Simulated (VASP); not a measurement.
# Ba2CaTeO6: the relaxed cell at several levels, part 2 of 3

Aim: relax Ba2CaTeO6 at several levels and hold each cell against experiment. LASPH is on for some levels and off for others; the table marks which. The start is a computed cell from the Materials Project.

VASP 6.6.1, plane waves and PAW; the level of theory is named at each step.

So far. Step 2 (Relaxation with LDA): It ends with forces under 0.001 eV/Å and a pressure of -0.01 GPa. The conventional cell has a = 8.316 Å.

### 3. Relaxation with PBEsol

This step: PBEsol; plane waves and PAW (Ba_sv, Ca_sv, Te, O) (VASP 6.6.1).

PBEsol restores the gradient expansion of exchange and is tuned for the cells of solids.

INCAR

```
SYSTEM = Ba2CaTeO6
PREC = Accurate
ENCUT = 560
EDIFF = 1E-06
NELM = 100
ISMEAR = -1
SIGMA = 0.05
LREAL = .FALSE.
ALGO = Normal
GGA = PS
NBANDS = 46
LORBIT = 11
LWAVE = .FALSE.
LCHARG = .FALSE.
KPAR = 8
IBRION = 2
NSW = 60
ISIF = 3
EDIFFG = -0.01
```

POSCAR

```
Ba2CaTeO6
1.0
    0.0000000000      4.2543230000      4.2543230000
    4.2543230000      0.0000000000      4.2543230000
    4.2543230000      4.2543230000      0.0000000000
Ba Ca Te O
2 1 1 6
Direct
    0.7500000000      0.7500000000      0.7500000000
    0.2500000000      0.2500000000      0.2500000000
    0.0000000000      0.0000000000      0.0000000000
    0.5000000000      0.5000000000      0.5000000000
    0.7299290000      0.2700710000      0.7299290000
    0.7299290000      0.2700710000      0.2700710000
    0.7299290000      0.7299290000      0.2700710000
    0.2700710000      0.2700710000      0.7299290000
    0.2700710000      0.7299290000      0.7299290000
    0.2700710000      0.7299290000      0.2700710000
```

KPOINTS

```
Automatic mesh
0
Gamma
5 5 5
0 0 0
```

PAW data sets: Ba_sv, Ca_sv, Te and O (PBE family, release 64).

Started as:

```sh
> mpirun -np 8 vasp_std
```

Log:

```text
[banner, memory and clock lines left out]
running    8 mpi-ranks, on    1 nodes
 distrk:  each k-point on    1 cores,    8 groups
 distr:  one band on    1 cores,    1 groups

 POSCAR found type information on POSCAR BaCaTeO
 POSCAR found :  4 types and      10 ions
 [... a notice as in an earlier step ...]

 [... a notice as in an earlier step ...]

 LDA part: xc-table for (Slater+PW92), standard interpolation
 POSCAR, INCAR and KPOINTS ok, starting setup
 FFT: planning ... GRIDC
 FFT: planning ... GRID_SOFT
 FFT: planning ... GRID
 WAVECAR not read
 entering main loop
       N       E                     dE             d eps       ncg     rms          rms(c)
DAV:   1     0.590768994350E+03    0.59077E+03   -0.38376E+04   920   0.158E+03
DAV:   2    -0.332741569352E+02   -0.62404E+03   -0.60715E+03  1272   0.355E+02
DAV:   3    -0.734430428307E+02   -0.40169E+02   -0.39948E+02  1106   0.970E+01
DAV:   4    -0.748526003396E+02   -0.14096E+01   -0.14069E+01  1528   0.147E+01
DAV:   5    -0.748673691135E+02   -0.14769E-01   -0.14763E-01  1166   0.157E+00    0.248E+01
DAV:   6    -0.658091375206E+02    0.90582E+01   -0.46530E+01  1012   0.284E+01    0.135E+01
DAV:   7    -0.657543250466E+02    0.54812E-01   -0.33367E+00  1170   0.854E+00    0.524E+00
DAV:   8    -0.656889770205E+02    0.65348E-01   -0.21750E-01  1162   0.258E+00    0.149E+00
DAV:   9    -0.656820697081E+02    0.69073E-02   -0.38790E-02  1290   0.973E-01    0.510E-01
DAV:  10    -0.656830628976E+02   -0.99319E-03   -0.47421E-03  1282   0.349E-01    0.304E-01
DAV:  11    -0.656832026266E+02   -0.13973E-03   -0.56405E-04  1226   0.106E-01    0.175E-01
DAV:  12    -0.656833132549E+02   -0.11063E-03   -0.25766E-04  1222   0.930E-02    0.208E-02
DAV:  13    -0.656833087291E+02    0.45259E-05   -0.29880E-05  1114   0.287E-02    0.113E-02
DAV:  14    -0.656833097615E+02   -0.10324E-05   -0.30671E-06  1042   0.792E-03    0.387E-03
DAV:  15    -0.656833097163E+02    0.45232E-07   -0.28126E-07   680   0.275E-03
   1 F= -.65683310E+02 E0= -.65683310E+02  d E =-.656833E+02
 curvature:   0.00 expect dE= 0.000E+00 dE for cont linesearch  0.000E+00
 trial: gam= 0.00000 g(F)=  0.254E-02 g(S)=  0.258E+00 ort = 0.000E+00 (trialstep = 0.100E+01)
 search vector abs. value=  0.260E+00
 bond charge predicted
       N       E                     dE             d eps       ncg     rms          rms(c)
DAV:   1    -0.672932255248E+02   -0.16099E+01   -0.42637E+01   938   0.386E+01    0.108E+01
DAV:   2    -0.659117864554E+02    0.13814E+01   -0.52277E+00  1014   0.110E+01    0.256E+00
DAV:   3    -0.657318244330E+02    0.17996E+00   -0.38912E-01  1202   0.392E+00    0.109E+00
DAV:   4    -0.657025720539E+02    0.29252E-01   -0.19455E-01  1410   0.206E+00    0.374E-01
DAV:   5    -0.657045245498E+02   -0.19525E-02   -0.11796E-02  1282   0.543E-01    0.231E-01
DAV:   6    -0.657067737287E+02   -0.22492E-02   -0.23053E-03  1484   0.264E-01    0.118E-01
DAV:   7    -0.657071945854E+02   -0.42086E-03   -0.71426E-04  1494   0.122E-01    0.623E-02
DAV:   8    -0.657071715929E+02    0.22992E-04   -0.12215E-04  1222   0.770E-02    0.281E-02
DAV:   9    -0.657071742317E+02   -0.26388E-05   -0.93036E-06  1282   0.135E-02    0.926E-03
DAV:  10    -0.657071736750E+02    0.55675E-06   -0.22844E-07   600   0.313E-03
   2 F= -.65707174E+02 E0= -.65707174E+02  d E =-.238640E-01
[...]
3 F= -.65757651E+02 E0= -.65757651E+02  d E =-.743415E-01
[...]
4 F= -.65767476E+02 E0= -.65767476E+02  d E =-.982485E-02
 trial-energy change:   -0.009825  1 .order   -0.009799   -0.022731    0.003132
 step:   0.8009(harm=  0.8009)  dis= 0.01093  next Energy=   -65.767640 (dE=-0.999E-02)
 bond charge predicted
       N       E                     dE             d eps       ncg     rms          rms(c)
DAV:   1    -0.657680153145E+02   -0.53949E-03   -0.84659E-02   920   0.147E+00    0.176E-01
DAV:   2    -0.657677285137E+02    0.28680E-03   -0.27725E-03  1186   0.258E-01    0.561E-02
DAV:   3    -0.657676750779E+02    0.53436E-04   -0.14882E-04  1178   0.665E-02    0.217E-02
DAV:   4    -0.657676671397E+02    0.79382E-05   -0.59026E-05  1340   0.353E-02    0.842E-03
DAV:   5    -0.657676668258E+02    0.31386E-06   -0.51924E-06  1166   0.992E-03
   5 F= -.65767667E+02 E0= -.65767667E+02  d E =-.100157E-01
 curvature:  -0.44 expect dE=-0.354E-06 dE for cont linesearch -0.122E-07
 trial: gam=-0.00058 g(F)=  0.358E-07 g(S)=  0.772E-06 ort =-0.276E-04 (trialstep = 0.889E+00)
 search vector abs. value=  0.849E-06
 reached required accuracy - stopping structural energy minimisation
```

It took 74 s on 8 MPI ranks of Intel Xeon 6975P-C (Granite Rapids), shared host; peak memory 3.3 GiB; 9.7 min of CPU time.

OUTCAR, selected parts (step 3):

```text
The static configuration has the point symmetry O_h .

 Found     10 irreducible k-points:

   NELECT =      72.0000    total number of electrons

 E-fermi :   4.2555

 k-point     1 :       0.0000    0.0000    0.0000
  band No.  band energies     occupation
    ...
     32       2.4269      2.00000
     33       2.4269      2.00000
     34       3.1322      2.00000
     35       3.1322      2.00000
     36       3.1322      2.00000
     37       6.3943      0.00000
     38       7.7664      0.00000
     39       7.7664      0.00000
     40       8.7332      0.00000
     41       8.7332      0.00000
    ...

 k-point     2 :       0.2000    0.0000    0.0000
  band No.  band energies     occupation
    ...
     32       2.3650      2.00000
     33       2.3650      2.00000
     34       2.9575      2.00000
     35       2.9575      2.00000
     36       3.0452      2.00000
     37       6.8553      0.00000
     38       8.1965      0.00000
     39       8.1965      0.00000
     40       8.7801      0.00000
     41       9.0399      0.00000
    ...

  Total        0.0073046      0.0073046      0.0073046      0.0000000     -0.0000000      0.0000000
  in kB        0.0791255      0.0791255      0.0791255      0.0000000     -0.0000000      0.0000000
  external PRESSURE =       0.0791255 kB  Pullay stress =       0.0000000 kB

  energy-cutoff  :      560.00
  volume of cell :      147.91
      direct lattice vectors                 reciprocal lattice vectors
    -0.000000000  4.197455932  4.197455932    -0.119119774  0.119119774  0.119119774
     4.197455932  0.000000000  4.197455932     0.119119774 -0.119119774  0.119119774
     4.197455932  4.197455932  0.000000000     0.119119774  0.119119774 -0.119119774

 POSITION                                       TOTAL-FORCE (eV/Angst)
 -----------------------------------------------------------------------------------
      6.29618      6.29618      6.29618        -0.000000      0.000000      0.000000
      2.09873      2.09873      2.09873        -0.000000      0.000000      0.000000
      0.00000      0.00000      0.00000        -0.000000      0.000000      0.000000
      4.19746      4.19746      4.19746        -0.000000      0.000000      0.000000
      4.19746      6.13615      4.19746        -0.000000      0.000352      0.000000
      2.25876      4.19746      4.19746        -0.000352      0.000000      0.000000
      4.19746      4.19746      6.13615        -0.000000      0.000000      0.000352
      4.19746      4.19746      2.25876        -0.000000      0.000000     -0.000352
      6.13615      4.19746      4.19746         0.000352      0.000000      0.000000
      4.19746      2.25876      4.19746        -0.000000     -0.000352      0.000000
 -----------------------------------------------------------------------------------
    total drift:                                0.000000      0.000000      0.000000

  FREE ENERGIE OF THE ION-ELECTRON SYSTEM (eV)
  ---------------------------------------------------
  free  energy   TOTEN  =       -65.7676668258 eV

  energy  without entropy=      -65.7676668258  energy(sigma->0) =      -65.76766683

 total charge
# of ion       s       p       d       tot
------------------------------------------
    1        1.996   5.616   0.259   7.871
    2        1.996   5.616   0.259   7.871
    3        2.038   5.889   0.333   8.260
    4        1.194   1.597   0.534   3.325
    5        1.561   3.455   0.000   5.016
    6        1.561   3.455   0.000   5.016
    7        1.561   3.455   0.000   5.016
    8        1.561   3.455   0.000   5.016
    9        1.561   3.455   0.000   5.016
   10        1.561   3.455   0.000   5.016
--------------------------------------------------
tot         16.589  39.447   1.385  57.421

[... 8 parts as in an earlier step ...]

[... 5 further parts left out ...]
```

The PAW data sets were made with PBE, which is usual practice but a small mismatch for other functionals.

Relaxation path:

| step | energy less that of the first step (eV) | largest force (eV/Å) | pressure (GPa) | volume (Å³) |
| --- | --- | --- | --- | --- |
| 1 | 0.0000 | 0.0938 | -4.39 | 154.00 |
| 2 | -0.0239 | 0.6465 | 3.82 | 144.79 |
| 3 | -0.0743 | 0.2917 | -0.15 | 148.83 |
| 4 | -0.0842 | 0.0395 | 0.03 | 147.78 |
| 5 | -0.0844 | 0.0004 | 0.01 | 147.91 |

| conventional cell, symmetrised | before | after | change |
| --- | --- | --- | --- |
| a (Å) | 8.509 | 8.395 | -1.3 % |
| b (Å) | 8.509 | 8.395 | -1.3 % |
| c (Å) | 8.509 | 8.395 | -1.3 % |
| volume (Å³/atom) | 15.40 | 14.79 | -4.0 % |

The relaxed structure:

```
Ba Ca Te O
1.0
     0.00000    4.19746    4.19746
     4.19746    0.00000    4.19746
     4.19746    4.19746    0.00000
Ba Ca Te O
2 1 1 6
Direct
  0.75000 0.75000 0.75000
  0.25000 0.25000 0.25000
  0.00000 0.00000 0.00000
  0.50000 0.50000 0.50000
  0.73094 0.26906 0.73094
  0.73094 0.26906 0.26906
  0.73094 0.73094 0.26906
  0.26906 0.26906 0.73094
  0.26906 0.73094 0.73094
  0.26906 0.73094 0.26906
```

Numbers from this step:

```yaml
free_energy_toten: -65.7677 eV
fermi_energy: 4.255 eV
pressure: 0.007913 GPa
scf_cycles_over_all_ionic_steps: 48
gap_on_the_k_mesh: 3.262 eV
least_direct_gap_on_the_k_mesh: 3.262 eV
```

It ends at 14.79 Å³/atom, -4.0 % from the start, with 0.01 GPa left. The conventional cell has a = 8.395 Å.

### 4. Relaxation with r2SCAN

This step: r2SCAN; plane waves and PAW (Ba_sv, Ca_sv, Te, O) (VASP 6.6.1).

r2SCAN adds the kinetic-energy density, costs more than a GGA and is run with LASPH.

INCAR, as its differences from that of step 3:

```diff
@@ -9,3 +9,4 @@
 ALGO = Normal
-GGA = PS
+METAGGA = R2SCAN
+LASPH = .TRUE.
 NBANDS = 46
```

POSCAR is that of step 3.

KPOINTS is that of step 3.

Started as:

```sh
> mpirun -np 8 vasp_std
```

Log:

```text
[banner, memory and clock lines left out]
running    8 mpi-ranks, on    1 nodes
[...]
[... a notice as in an earlier step ...]

 [... a notice as in an earlier step ...]

 LDA part: xc-table for (None), standard interpolation
 POSCAR, INCAR and KPOINTS ok, starting setup
[...]
entering main loop
       N       E                     dE             d eps       ncg     rms          rms(c)
DAV:   1     0.511053147424E+03    0.51105E+03   -0.39319E+04   920   0.162E+03
DAV:   2    -0.135028584409E+03   -0.64608E+03   -0.62857E+03  1264   0.367E+02
DAV:   3    -0.176742707227E+03   -0.41714E+02   -0.41495E+02  1154   0.999E+01
DAV:   4    -0.178235095918E+03   -0.14924E+01   -0.14886E+01  1568   0.152E+01
[...]
DAV:  14    -0.147473635115E+03    0.14759E-05   -0.86486E-06  1184   0.149E-02    0.108E-02
DAV:  15    -0.147473632557E+03    0.25580E-05   -0.11821E-06   716   0.665E-03    0.311E-03
DAV:  16    -0.147473632040E+03    0.51698E-06   -0.41909E-07   610   0.338E-03
   1 F= -.14747363E+03 E0= -.14747363E+03  d E =-.147474E+03
[... from here on, the cycles between the ionic steps are left out ...]
   2 F= -.14743858E+03 E0= -.14743858E+03  d E =0.350554E-01
   3 F= -.14754205E+03 E0= -.14754205E+03  d E =-.684135E-01
   4 F= -.14754204E+03 E0= -.14754204E+03  d E =-.684080E-01
   5 F= -.14754252E+03 E0= -.14754252E+03  d E =-.478479E-03
 trial-energy change:   -0.000478  1 .order   -0.000474   -0.000939   -0.000009
 step:   0.9024(harm=  0.9027)  dis= 0.00217  next Energy=  -147.542519 (dE=-0.479E-03)
 reached required accuracy - stopping structural energy minimisation
```

Wall time 3.5 min (8 MPI ranks); peak memory 3.5 GiB.

From OUTCAR (step 4):

```text
  Total        0.0414527      0.0414527      0.0414527     -0.0000000      0.0000000      0.0000000
  in kB        0.4435532      0.4435532      0.4435532     -0.0000000      0.0000000      0.0000000
  external PRESSURE =       0.4435532 kB  Pullay stress =       0.0000000 kB

 POSITION                                       TOTAL-FORCE (eV/Angst)
 -----------------------------------------------------------------------------------
      6.32199      6.32199      6.32199         0.000000      0.000000      0.000000
      2.10733      2.10733      2.10733         0.000000     -0.000000      0.000000
      0.00000      0.00000      0.00000        -0.000000      0.000000     -0.000000
      4.21466      4.21466      4.21466        -0.000000     -0.000000     -0.000000
      4.21466      6.14357      4.21466         0.000000      0.007179     -0.000000
      2.28576      4.21466      4.21466        -0.007179      0.000000      0.000000
      4.21466      4.21466      6.14357         0.000000      0.000000      0.007179
      4.21466      4.21466      2.28576         0.000000      0.000000     -0.007179
      6.14357      4.21466      4.21466         0.007179      0.000000     -0.000000
      4.21466      2.28576      4.21466         0.000000     -0.007179      0.000000
 -----------------------------------------------------------------------------------
    total drift:                                0.000000      0.000000      0.000000

  FREE ENERGIE OF THE ION-ELECTRON SYSTEM (eV)
  ---------------------------------------------------
  free  energy   TOTEN  =      -147.5425184722 eV

  energy  without entropy=     -147.5425184722  energy(sigma->0) =     -147.54251847

[... 2 parts as in an earlier step ...]

[... 2 further parts left out ...]
[key lines of the parts left out:]
E-fermi :   4.0384
```

Relaxation path:

| step | energy less that of the first step (eV) | largest force (eV/Å) | pressure (GPa) | volume (Å³) |
| --- | --- | --- | --- | --- |
| 1 | 0.0000 | 0.5191 | -3.98 | 154.00 |
| 2 | 0.0351 | 0.8628 | 5.20 | 145.63 |
| 3 | -0.0684 | 0.0465 | -0.18 | 150.11 |
| 4 | -0.0684 | 0.0590 | -0.09 | 150.03 |
| 5 | -0.0689 | 0.0072 | 0.04 | 149.73 |

| conventional cell, symmetrised | before | after | change |
| --- | --- | --- | --- |
| a (Å) | 8.509 | 8.429 | -0.9 % |
| b (Å) | 8.509 | 8.429 | -0.9 % |
| c (Å) | 8.509 | 8.429 | -0.9 % |
| volume (Å³/atom) | 15.40 | 14.97 | -2.8 % |

The relaxed structure:

```
Ba Ca Te O
1.0
     0.00000    4.21466    4.21466
     4.21466    0.00000    4.21466
     4.21466    4.21466    0.00000
Ba Ca Te O
2 1 1 6
Direct
  0.75000 0.75000 0.75000
  0.25000 0.25000 0.25000
  0.00000 0.00000 0.00000
  0.50000 0.50000 0.50000
  0.72883 0.27117 0.72883
  0.72883 0.27117 0.27117
  0.72883 0.72883 0.27117
  0.27117 0.27117 0.72883
  0.27117 0.72883 0.72883
  0.27117 0.72883 0.27117
```

It ends at 14.97 Å³/atom, -2.8 % from the start, with 0.04 GPa left. The conventional cell has a = 8.429 Å.

(Part 2 of 3 ends here.)

[Lines on the potential files, build, host, timing and source positions are cut from VASP's logs without a mark.]

[Logs are printed without paths, hosts, clocks, repeated set-up lines and the standing remarks that a program may print on its own settings, such as how far it seeks lower states.]

[Hosts, paths, dates, database ids (printed as entryN), source tags and the programs' standing remarks are cut or masked in the printed files.]

[A measured line is paired with the nearest computed mode of its activity, which favours agreement.]

[In band tables of VASP the shares of atoms and orbitals are scaled to a sum of 1 inside the atoms' spheres.]
